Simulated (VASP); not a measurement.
Here is a VASP 6.6.1 calculation.

INCAR

```
PREC = Accurate ; ENCUT = 520
EDIFF = 1E-7 ; ISMEAR = -1
SIGMA = 0.05 ; LREAL = F
LASPH = T ; NELM = 100
ALGO = Normal ; ISIF = 2
LWAVE = F ; LCHARG = T
ISPIN = 2 ; MAGMOM = 6 0.6 0
LORBIT = 11 ; LMAXMIX = 6
GGA = PE ; LELF = T
LVHAR = T ; NBANDS = 28
```

Contents of KPOINTS:

```
regular mesh
0
Gamma
  8 8 7
```

POSCAR

```
TbCuSi
1.0
    4.0736855124      0.0000000000      0.0000000000
   -2.0368427562      3.5279151408      0.0000000000
    0.0000000000      0.0000000000      3.9770900000
Tb Cu Si
1 1 1
Direct
    0.0000000000      0.0000000000      0.0000000000
    0.3333333333      0.6666666667      0.5000000000
    0.6666666667      0.3333333333      0.5000000000
```

Potentials or basis: VASP PAW PBE potentials, release 64 (Tb, Cu, Si).

Launch:

```sh
$ cat potpaw_PBE.64/Tb/POTCAR potpaw_PBE.64/Cu/POTCAR potpaw_PBE.64/Si/POTCAR > POTCAR
$ mpirun -np 1 vasp_std > vasp.out
```

Question: Predict the pressure.

Answer: 0.5 GPa.

Question: Predict the net moment.

Answer: 6.08 μB per cell.

Question: What does it give for the site moments?

Answer: Tb +5.79; Cu +0.02; Si -0.01 μB.

Stress tensor (GPa, compression positive):
```
 0.88  0.00  0.00
 0.00  0.88  0.00
 0.00  0.00 -0.18
```

Caveat: the magnetic or orbital state may not be the lowest. The state reached can hang on the start; a lower one may exist.

Run time: the PBE single point behind this (3 atoms in its input) needed 8.7 min of wall time on one MPI rank of Intel Xeon Platinum 8259CL (Skylake/Cascade Lake). The host was shared with other jobs.
